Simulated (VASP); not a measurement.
# Zn2GeS3 (P1) in VASP: single point with PBEsol+D3(BJ)

Aim: the single point of Zn2GeS3 with PBEsol+D3(BJ).

Everything below comes from runs of VASP 6.6.1. Logs are shortened: lines on timing, memory, paths and dates and some standing lists are left out, and cuts for length are marked.

## (1) The cell of the first run

The typed cell holds 6 atoms: a = 3.858 Å, b = 3.858 Å, c = 10.533 Å, α = 90.00°, β = 90.00°, γ = 120.00°.

## (2) Single point, PBEsol+D3(BJ)

Contents of INCAR:

```
SYSTEM = Zn2GeS3
PREC = Accurate ; ENCUT = 410
EDIFF = 1E-6 ; ISMEAR = 0
SIGMA = 0.01 ; LREAL = .FALSE.
LASPH = .TRUE. ; NELM = 120
ALGO = Normal ; ISIF = 2
LWAVE = .FALSE. ; LCHARG = .FALSE.
GGA = PS ; IVDW = 12
NBANDS = 37 ; GGA_COMPAT = .FALSE.
```

Contents of KPOINTS:

```
regular mesh
0
G
  3 3 1
  0 0 0
```

Contents of POSCAR:

```
Zn2GeS3
1.0
    3.8580240000      0.0000000000      0.0000000000
   -1.9290120000      3.3411470000      0.0000000000
    0.0000000000      0.0000000000     10.5328850000
Zn Ge S
2 1 3
Direct
    0.6519338161      0.3337653207      0.3480441493
    0.3455742953      0.6810050560      0.6464103615
   -0.0095827417     -0.0060805466      0.9996492889
    0.0303964690      0.0084345286      0.2897644852
    0.6973333526      0.3477260953      0.5806495561
    0.3284406039      0.6425754389      0.8830980306
```

Potentials or basis: VASP PAW PBE potentials, release 64 (Zn, Ge_d, S).

Command:

```bash
> cat potpaw_PBE.64/Zn/POTCAR potpaw_PBE.64/Ge_d/POTCAR potpaw_PBE.64/S/POTCAR > POTCAR
> mpirun -np 1 vasp_std > vasp.out
```

OUTCAR:

```text
SYSTEM = Zn2GeS3
   PREC = Accurate
   ENCUT = 410
   EDIFF = 1E-6
   ISMEAR = 0
   LREAL = .FALSE.
   LASPH = .TRUE.
   NELM = 120
   ISIF = 2
   GGA = PS
   IVDW = 12
 IVDW          = 12

 ion  position               nearest neighbor table
   1  0.652  0.334  0.348-   4 2.17   4 2.34   4 2.43   5 2.45
   2  0.346  0.681  0.646-   5 2.27   5 2.33   5 2.39   6 2.50
   3  0.990  0.994  1.000-   6 2.49   6 2.53   6 2.61
   4  0.030  0.008  0.290-   1 2.17   1 2.34   1 2.43
   5  0.697  0.348  0.581-   2 2.27   2 2.33   2 2.39   1 2.45
   6  0.328  0.643  0.883-   3 2.49   2 2.50   3 2.53   3 2.61

  LATTYP: Found a hexagonal cell.
 ALAT       =     3.8580240000
 C/A-ratio  =     2.7301242812

  Lattice vectors:

 A1 = (   3.8580240000,   0.0000000000,   0.0000000000)
 A2 = (  -1.9290120000,   3.3411470000,   0.0000000000)
 A3 = (   0.0000000000,   0.0000000000,  10.5328850000)

Analysis of symmetry for initial positions (statically):
=====================================================================
 Subroutine PRICEL returns:
 Original cell was already a primitive cell.

 Routine SETGRP: Setting up the symmetry group for a
 hexagonal supercell.

 Subroutine GETGRP returns: Found  1 space group operations
 (whereof  1 operations were pure point group operations)
 out of a pool of 24 trial point group operations.

The static configuration has the point symmetry C_1 .

Analysis of symmetry for dynamics (positions and initial velocities):
=====================================================================
 Subroutine PRICEL returns:
 Original cell was already a primitive cell.

 Routine SETGRP: Setting up the symmetry group for a
 hexagonal supercell.

 Subroutine GETGRP returns: Found  1 space group operations
 (whereof  1 operations were pure point group operations)
 out of a pool of 24 trial point group operations.

The dynamic configuration has the point symmetry C_1 .

 Subroutine INISYM returns: Found  1 space group operations
 (whereof  1 operations are pure point group operations),
 and found     1 'primitive' translations

----------------------------------------------------------------------------------------

                                     Primitive cell

  volume of cell :     135.7713

  direct lattice vectors                    reciprocal lattice vectors
     3.858024000  0.000000000  0.000000000     0.259200046  0.149649207  0.000000000
[... 77 lines left out ...]
   NSW    =      0    number of steps for IOM
   IBRION =     -1    ionic relax: 0-MD 1-quasi-New 2-CG
   NFREE  =      0    steps in history (QN), initial steepest desc. (CG)
   ISIF   =      2    stress and relaxation
   ISYM   =      2    0-nonsym 1-usesym 2-fastsym
   POTIM  = 0.5000    time-step for ionic-motion
   TEBEG  =    0.0;   TEEND  =   0.0 temperature during run
   PSTRESS=    0.0 pullay stress
   NELECT =      56.0000    total number of electrons
   NUPDOWN=      -1.0000    fix difference up-down
   EMIN   =  10.00;   EMAX   =-10.00  energy-range for DOS
   EFERMI =   0.00;   METHOD = LEGACY
   ISMEAR =     0;   SIGMA  =   0.01  broadening in eV -4-tet -1-fermi 0-gaus
   EFERMI_NEDOS =   21; number of points for ismear=-14 and -15
   IALGO  =     38    algorithm
   IMIX   =      4    mixing-type and parameters
     AMIX     =   0.40;   BMIX     =  1.00
     AMIX_MAG =   1.60;   BMIX_MAG =  1.00
  volume/ion in A,a.u.               =      22.63       152.70
  Fermi-wavevector in a.u.,A,eV,Ry     =   1.218620  2.302857 20.205116  1.485034
  Thomas-Fermi vector in A             =   2.353900
   LORBIT       =      0    0 simple, 1 ext, 2 COOP (PROOUT), +10 PAW based schemes
   GGA     = PS    functional components
   LHFCALC =     F    Hartree Fock is set to
   AEXX    =    0.0000 exact exchange contribution
   IVDW    =    12    specifies the selected vdW correction
   LEPSILON=     F    determine dielectric tensor
   LRPA    =     F    only Hartree local field effects (RPA)
 non-spin polarized calculation
 Gauss-broadening in eV      SIGMA  =   0.01
  energy-cutoff  :      410.00
  volume of cell :      135.77
 maximum number of plane-waves:      2563
 NGX is ok and might be reduce to    28
   NGX = 13   NGY = 13   NGZ = 35

 number of electron      56.0000036 magnetization

 Free energy of the ion-electron system (eV)
  ---------------------------------------------------
  ext. energy  EPLUGINS =         0.00000000
  ---------------------------------------------------
  free energy    TOTEN  =       -23.71640475 eV

  energy without entropy =      -23.71640475  energy(sigma->0) =      -23.71640475

 E-fermi :   2.3850     XC(G=0):  -9.3210

 val. band max:        2.3255876389   @ k =   0.0000   0.0000   0.0000
 cond. band min:       3.5336300217   @ k =  -0.3333   0.3333   0.0000
 fundamental gap:      1.2080423828
 Fermi energy:         2.3849949725

 k-point     1 :       0.0000    0.0000    0.0000
  band No.  band energies     occupation
      1     -22.3645      2.00000
      2     -22.3608      2.00000
      3     -22.3444      2.00000
      4     -22.3406      2.00000
      5     -22.3351      2.00000
      6     -11.5126      2.00000
[... 189 lines left out ...]
     36       9.2351      0.00000
     37       9.6492      0.00000

------------------------ aborting loop because EDIFF is reached ----------------------------------------

 Edisp (eV)   -1.45332

 E8    (eV) :    -0.8995

  FORCE on cell =-STRESS in cart. coord.  units (eV):
  Direction    XX          YY          ZZ          XY          YZ          ZX
  --------------------------------------------------------------------------------------
  -------------------------------------------------------------------------------------
  Total      -1.83637    -2.42025    -3.72319     1.48309     0.31469     1.21998
  in kB     -21.67019   -28.56028   -43.93572    17.50129     3.71354    14.39645
  external pressure =      -31.39 kB  Pullay stress =        0.00 kB

 VOLUME and BASIS-vectors are now :
 -----------------------------------------------------------------------------
  energy-cutoff  :      410.00
  volume of cell :      135.77
      direct lattice vectors                 reciprocal lattice vectors
     3.858024000  0.000000000  0.000000000     0.259200046  0.149649207  0.000000000
    -1.929012000  3.341147000  0.000000000     0.000000000  0.299298415  0.000000000
     0.000000000  0.000000000 10.532885000     0.000000000  0.000000000  0.094940750

 POSITION                                       TOTAL-FORCE (eV/Angst)
 -----------------------------------------------------------------------------------
      1.87134      1.11516      3.66591         1.217634      0.465327      0.433247
      0.01957      2.27534      6.80857         0.422634      0.032873      0.063428
      1.90377      3.32083     10.52919         0.157601     -0.158046     -0.059277
      0.10100      0.02818      3.05206        -1.172678     -0.448288     -0.452684
      2.01956      1.16180      6.11591        -0.481194     -0.088575      0.104397
      0.02760      2.14694      9.30157        -0.143996      0.196708     -0.089111
 -----------------------------------------------------------------------------------
    total drift:                                0.001846      0.000503     -0.002019

  FREE ENERGIE OF THE ION-ELECTRON SYSTEM (eV)
  ---------------------------------------------------
  free  energy   TOTEN  =       -25.1697286359 eV

  energy  without entropy=      -25.1697286359  energy(sigma->0) =      -25.16972864
```

OSZICAR:

```text
N       E                     dE             d eps       ncg     rms          rms(c)
DAV:   1     0.445982816866E+03    0.44598E+03   -0.22458E+04   435   0.208E+03
DAV:   2     0.483903478951E+02   -0.39759E+03   -0.38116E+03   370   0.588E+02
DAV:   3    -0.211952892404E+02   -0.69586E+02   -0.68759E+02   413   0.158E+02
DAV:   4    -0.249894990465E+02   -0.37942E+01   -0.37815E+01   468   0.428E+01
DAV:   5    -0.250721928593E+02   -0.82694E-01   -0.82679E-01   442   0.651E+00    0.111E+01
DAV:   6    -0.237196944972E+02    0.13525E+01   -0.27129E+00   540   0.360E+01    0.837E+00
DAV:   7    -0.237458791743E+02   -0.26185E-01   -0.26029E+00   420   0.757E+00    0.314E+00
DAV:   8    -0.237160943378E+02    0.29785E-01   -0.25618E-01   461   0.439E+00    0.103E+00
DAV:   9    -0.237156130059E+02    0.48133E-03   -0.43195E-02   468   0.272E+00    0.308E-01
DAV:  10    -0.237160623201E+02   -0.44931E-03   -0.47937E-03   458   0.867E-01    0.173E-01
DAV:  11    -0.237163224682E+02   -0.26015E-03   -0.90730E-04   460   0.370E-01    0.687E-02
DAV:  12    -0.237163919032E+02   -0.69435E-04   -0.33456E-04   431   0.153E-01    0.275E-02
DAV:  13    -0.237163983706E+02   -0.64674E-05   -0.38135E-05   428   0.498E-02    0.166E-02
DAV:  14    -0.237164051359E+02   -0.67653E-05   -0.13036E-05   420   0.207E-02    0.878E-03
DAV:  15    -0.237164047544E+02    0.38146E-06   -0.10253E-06   316   0.132E-02
   1 F= -.25169729E+02 E0= -.25169729E+02  d E =-.295071E-18
```

stdout:

```text
POSCAR found type information on POSCAR ZnGeS
 POSCAR found :  3 types and       6 ions
 scaLAPACK will be used
 -----------------------------------------------------------------------------
|                                                                             |
|                                                                             |
|     You enforced a specific xc type in the INCAR file but a different       |
|     I HOPE YOU KNOW WHAT YOU ARE DOING!                                     |
|                                                                             |
 -----------------------------------------------------------------------------

 LDA part: xc-table for (Slater+PW92), standard interpolation
 POSCAR, INCAR and KPOINTS ok, starting setup
 FFT: planning ... GRIDC
 FFT: planning ... GRID_SOFT
 FFT: planning ... GRID
 WAVECAR not read
 entering main loop
```

Run time: 50 s. Hardware: 1 thread of Intel Xeon 8259CL, shared host; peak memory 0.23 GiB.

What came out:

```yaml
Free_energy: -25.1697 eV
Pressure: -3.1 GPa
Largest_force: 1.374 eV/Å
Band_gap_on_the_k_mesh: 1.21 eV (least direct gap 1.25 eV)
Dispersion_energy_per_atom: -0.242 eV
```

Forces in eV/Å, atoms in the order of the input:
```
Zn   1.218  0.465  0.433
Zn   0.423  0.033  0.063
Ge   0.158 -0.158 -0.059
S   -1.173 -0.448 -0.453
S   -0.481 -0.089  0.104
S   -0.144  0.197 -0.089
```

Stress tensor (GPa, compression positive):
```
-2.17  1.75  1.44
 1.75 -2.86  0.37
 1.44  0.37 -4.39
```

Caveat: the k points lie up to 0.63 Å⁻¹ apart; the PAW data sets were made with another functional, which shifts forces and pressure a little.
